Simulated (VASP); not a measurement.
# OsRu (P-6m2) in VASP: notebook, part 2 of 2

VASP 6.6.1. Earlier steps stand in the parts before.

### 3 Single point, PBEsol

This run uses another cell than the first one, of 11.08 Å³/atom.

File INCAR:

```
  PREC = Accurate
  ENCUT = 520
  EDIFF = 1E-6
  ISMEAR = -1
  SIGMA = 0.05
  LREAL = False
  LASPH = True
  NELM = 80
  ALGO = Normal
  ISIF = 2
  LWAVE = False
  LCHARG = True
  GGA = PS
  LELF = True
  LVHAR = True
  NBANDS = 18
```

File KPOINTS:

```
Automatic mesh
0
Gamma
  15 15 9
```

File POSCAR:

```
OsRu
1.0
    2.5230279596      0.0000000000      0.0000000000
   -1.2615139798      2.1850063074      0.0000000000
    0.0000000000      0.0000000000      4.0190207435
Ru Os
1 1
Direct
    0.0000000000      0.0000000000      0.0000000000
    0.3333333333      0.6666666667      0.5000000000
```

Potentials or basis: VASP PAW PBE potentials, release 64 (Ru_pv, Os).

Command:

```sh
$ cat potpaw_PBE.64/Ru_pv/POTCAR potpaw_PBE.64/Os/POTCAR > POTCAR
$ mpirun -np 1 vasp_std > vasp.out
```

OUTCAR:

```text
PREC = Accurate
   ENCUT = 520
   EDIFF = 1E-6
   ISMEAR = -1
   LREAL = False
   LASPH = True
   NELM = 80
   ISIF = 2
   GGA = PS

 ion  position               nearest neighbor table
   1  0.000  0.000  0.000-   2 2.48   2 2.48   2 2.48   2 2.48   2 2.48   2 2.48
   2  0.333  0.667  0.500-   1 2.48   1 2.48   1 2.48   1 2.48   1 2.48   1 2.48

  LATTYP: Found a hexagonal cell.
 ALAT       =     2.5230279596
 C/A-ratio  =     1.5929354759

  Lattice vectors:

 A1 = (   2.5230279596,   0.0000000000,   0.0000000000)
 A2 = (  -1.2615139798,   2.1850063074,   0.0000000000)
 A3 = (   0.0000000000,   0.0000000000,   4.0190207435)

Analysis of symmetry for initial positions (statically):
=====================================================================
 Subroutine PRICEL returns:
 Original cell was already a primitive cell.

 Routine SETGRP: Setting up the symmetry group for a
 hexagonal supercell.

 Subroutine GETGRP returns: Found 12 space group operations
 (whereof 12 operations were pure point group operations)
 out of a pool of 24 trial point group operations.

The static configuration has the point symmetry D_3h.

Analysis of symmetry for dynamics (positions and initial velocities):
=====================================================================
 Subroutine PRICEL returns:
 Original cell was already a primitive cell.

 Routine SETGRP: Setting up the symmetry group for a
 hexagonal supercell.

 Subroutine GETGRP returns: Found 12 space group operations
 (whereof 12 operations were pure point group operations)
 out of a pool of 24 trial point group operations.

The dynamic configuration has the point symmetry D_3h.

[... 109 lines left out ...]
   NELECT =      22.0000    total number of electrons
   NUPDOWN=      -1.0000    fix difference up-down
   EMIN   =  10.00;   EMAX   =-10.00  energy-range for DOS
   EFERMI =   0.00;   METHOD = LEGACY
   ISMEAR =    -1;   SIGMA  =   0.05  broadening in eV -4-tet -1-fermi 0-gaus
   EFERMI_NEDOS =   21; number of points for ismear=-14 and -15
   IALGO  =     38    algorithm
   IMIX   =      4    mixing-type and parameters
     AMIX     =   0.40;   BMIX     =  1.00
     AMIX_MAG =   1.60;   BMIX_MAG =  1.00
  volume/ion in A,a.u.               =      11.08        74.76
  Fermi-wavevector in a.u.,A,eV,Ry     =   1.633243  3.086381 36.293292  2.667482
  Thomas-Fermi vector in A             =   2.725080
   LORBIT       =      0    0 simple, 1 ext, 2 COOP (PROOUT), +10 PAW based schemes
   GGA     = PS    functional components
   LHFCALC =     F    Hartree Fock is set to
   AEXX    =    0.0000 exact exchange contribution
   IVDW    =     0    specifies the selected vdW correction
   LEPSILON=     F    determine dielectric tensor
   LRPA    =     F    only Hartree local field effects (RPA)
 non-spin polarized calculation
  energy-cutoff  :      520.00
  volume of cell :       22.16
 maximum number of plane-waves:       611
 NGX is ok and might be reduce to    20
   NGX =  9   NGY =  9   NGZ = 15

 number of electron      22.0000004 magnetization

 Free energy of the ion-electron system (eV)
  ---------------------------------------------------
  ext. energy  EPLUGINS =         0.00000000
  ---------------------------------------------------
  free energy    TOTEN  =       -20.68473351 eV

  energy without entropy =      -20.67599059  energy(sigma->0) =      -20.68036205

 E-fermi :  14.9895     XC(G=0): -15.5493

 val. band max:       14.9767386080   @ k =   0.2667   0.2000   0.2222
 cond. band min:      15.0079456776   @ k =   0.4667   0.0667   0.3333
 fundamental gap:      0.0312070696
 Fermi energy:        14.9895456347

 k-point     1 :       0.0000    0.0000    0.0000
  band No.  band energies     occupation
      1     -28.6882      2.00000
      2     -27.7844      2.00000
      3     -27.7844      2.00000
      4       3.4213      2.00000
      5       6.1692      2.00000
      6      11.0671      2.00000
[... 481 lines left out ...]
      5       7.3547      2.00000
      6       8.3375      2.00000
[... 10 lines left out ...]
     17      25.8610      0.00000
     18      29.3440      0.00000

 [... further k-points ...]

------------------------ aborting loop because EDIFF is reached ----------------------------------------

  FORCE on cell =-STRESS in cart. coord.  units (eV):
  Direction    XX          YY          ZZ          XY          YZ          ZX
  --------------------------------------------------------------------------------------
  -------------------------------------------------------------------------------------
  Total       18.5210037     18.5210037     18.6633826     -0.0000000      0.0000000      0.0000000
  in kB     1339.3068642   1339.3068641   1349.6026885     -0.0000000      0.0000000      0.0000000
  external PRESSURE =    1342.7388056 kB  Pullay stress =       0.0000000 kB

 VOLUME and BASIS-vectors are now :
 -----------------------------------------------------------------------------
  energy-cutoff  :      520.00
  volume of cell :       22.16
      direct lattice vectors                 reciprocal lattice vectors
     2.523027960  0.000000000  0.000000000     0.396349155  0.228832291  0.000000000
    -1.261513980  2.185006307  0.000000000     0.000000000  0.457664583  0.000000000
     0.000000000  0.000000000  4.019020743     0.000000000  0.000000000  0.248816830

 POSITION                                       TOTAL-FORCE (eV/Angst)
 -----------------------------------------------------------------------------------
      0.00000      0.00000      0.00000         0.000000      0.000000      0.000000
     -0.00000      1.45667      2.00951        -0.000000     -0.000000      0.000000
 -----------------------------------------------------------------------------------
    total drift:                               -0.000000      0.000000      0.000000

  FREE ENERGIE OF THE ION-ELECTRON SYSTEM (eV)
  ---------------------------------------------------
  free  energy   TOTEN  =       -20.6847335102 eV

  energy  without entropy=      -20.6759905934  energy(sigma->0) =      -20.68036205
```

It took 26 s on 1 thread of AMD EPYC 9R45 (Zen 5), shared host; peak memory 0.15 GiB.

What came out:

| Property | Result |
| --- | --- |
| Free energy | -20.6847 eV |
| Pressure | 134.3 GPa |
| Band gap on the k mesh | zero (bands 11 and 12 overlap by 4.40 eV) |

Levels at points of the mesh, in eV from the Fermi level:
```
           k point  band 9  band 10  band 11  band 12  band 13  band 14
(0.00, 0.00, 0.00)   -2.84    -2.84    -1.95    -1.95     0.89     2.04
```

Caveat: the cell stands under pressure; the PAW data sets were made with another functional, which shifts forces and pressure a little; spin-orbit coupling is left out, which moves the levels of the heavy elements.

### 4 Single point, PBEsol

This run uses another cell than the first one, of 12.46 Å³/atom.

File INCAR:

```
SYSTEM = OsRu
  PREC = Accurate
  ENCUT = 520
  EDIFF = 1E-6
  ISMEAR = -1
  SIGMA = 0.05
  LREAL = .FALSE.
  LASPH = .TRUE.
  NELM = 60
  ALGO = Normal
  ISIF = 2
  LWAVE = .FALSE.
  LCHARG = .FALSE.
  GGA = PS
  NBANDS = 18
```

File KPOINTS:

```
Automatic mesh
0
G
  15 15 9
  0 0 0
```

File POSCAR:

```
OsRu
1.0
    2.6275083235      0.0000000000      0.0000000000
   -1.3137541617      2.2754889568      0.0000000000
    0.0000000000      0.0000000000      4.1689692883
Ru Os
1 1
Direct
    0.0000000000      0.0000000000      0.0000000000
    0.3333333333      0.6666666667      0.5000000000
```

Command:

```sh
$ cat potpaw_PBE.64/Ru_pv/POTCAR potpaw_PBE.64/Os/POTCAR > POTCAR
$ mpirun -np 1 vasp_std > vasp.out
```

Run time: 24 s. Hardware: 1 thread of AMD EPYC 9R45 (Zen 5), shared host; peak memory 0.16 GiB.

The run converged. Its results:

```yaml
Free_energy: -22.1462 eV
Pressure: 43.6 GPa
Band_gap_on_the_k_mesh: zero (bands 11 and 12 overlap by 3.64 eV)
```

Stress tensor (GPa, compression positive):
```
43.48  0.00  0.00
 0.00 43.48  0.00
 0.00  0.00 43.87
```

Levels at points of the mesh, in eV from the Fermi level:
```tsv
k point	band 9	band 10	band 11	band 12	band 13	band 14
(0.00, 0.00, 0.00)	-2.38	-2.38	-1.67	-1.67	0.69	1.74
```

Caveat: the cell stands under pressure; the PAW data sets were made with another functional, which shifts forces and pressure a little; spin-orbit coupling is left out, which moves the levels of the heavy elements.

### 5 Single point, PBEsol

This run uses another cell than the first one, of 13.85 Å³/atom.

File INCAR:

```
  ALGO = Normal
  EDIFF = 1E-7
  ENCUT = 520
  GGA = PS
  ISIF = 2
  ISMEAR = -1
  LASPH = T
  LCHARG = F
  LREAL = F
  LWAVE = F
  NBANDS = 18
  NELM = 80
  PREC = Accurate
  SIGMA = 0.05
```

File KPOINTS:

```
k-points
0
Gamma
  15 15 9
```

File POSCAR:

```
OsRu
1.0
    2.7250933462      0.0000000000      0.0000000000
   -1.3625466731      2.3600000655      0.0000000000
    0.0000000000      0.0000000000      4.3063727698
Ru Os
1 1
Direct
    0.0000000000      0.0000000000      0.0000000000
    0.3333333333      0.6666666667      0.5000000000
```

Command:

```sh
$ cat potpaw_PBE.64/Ru_pv/POTCAR potpaw_PBE.64/Os/POTCAR > POTCAR
$ mpirun -np 1 vasp_std > vasp.out
```

Wall time 26 s (1 thread of AMD EPYC 9R45 (Zen 5), shared host); peak memory 0.16 GiB.

It converged, with:

```yaml
Free_energy: -22.4277 eV
Pressure: -6.3 GPa
Band_gap_on_the_k_mesh: zero (bands 11 and 12 overlap by 3.06 eV)
```

Stress tensor (GPa, compression positive):
```
-6.42  0.00  0.00
 0.00 -6.42  0.00
 0.00  0.00 -6.21
```

Levels at points of the mesh, in eV from the Fermi level:
```tsv
k point	band 8	band 9	band 10	band 11	band 12	band 13	band 14	band 15
(0.00, 0.00, 0.00)	-2.56	-2.02	-2.02	-1.45	-1.45	0.64	1.49	1.49
```

Caveat: the cell stands under tension; the PAW data sets were made with another functional, which shifts forces and pressure a little; spin-orbit coupling is left out, which moves the levels of the heavy elements.

### 6 Overview

```csv
cell,gap on the mesh (eV),pressure (GPa)
"a = 2.523, b = 2.523, c = 4.019 Å, angles 90.0, 90.0, 120.0°, 2 atoms",none,134.3
"a = 2.628, b = 2.628, c = 4.169 Å, angles 90.0, 90.0, 120.0°, 2 atoms",none,43.6
"a = 2.725, b = 2.725, c = 4.306 Å, angles 90.0, 90.0, 120.0°, 2 atoms",none,-6.3
```

Alike in all rows: task single point; level PBEsol; potentials or basis VASP PAW PBE potentials, release 64 (Ru_pv, Os); no spin polarisation; k mesh 15 × 15 × 9; cutoff (eV) 520; smearing fermi-dirac 0.05 eV.

Caveats: the PAW data sets were made with another functional, which shifts forces and pressure a little; spin-orbit coupling is left out, which moves the levels of the heavy elements; the cell stands under pressure (at least some runs); the cell stands under tension (at least some runs).

Absolute energies hang on the potentials; compare differences alone.

The gap in the log of VASP goes by the Fermi energy; the results here count the filled bands.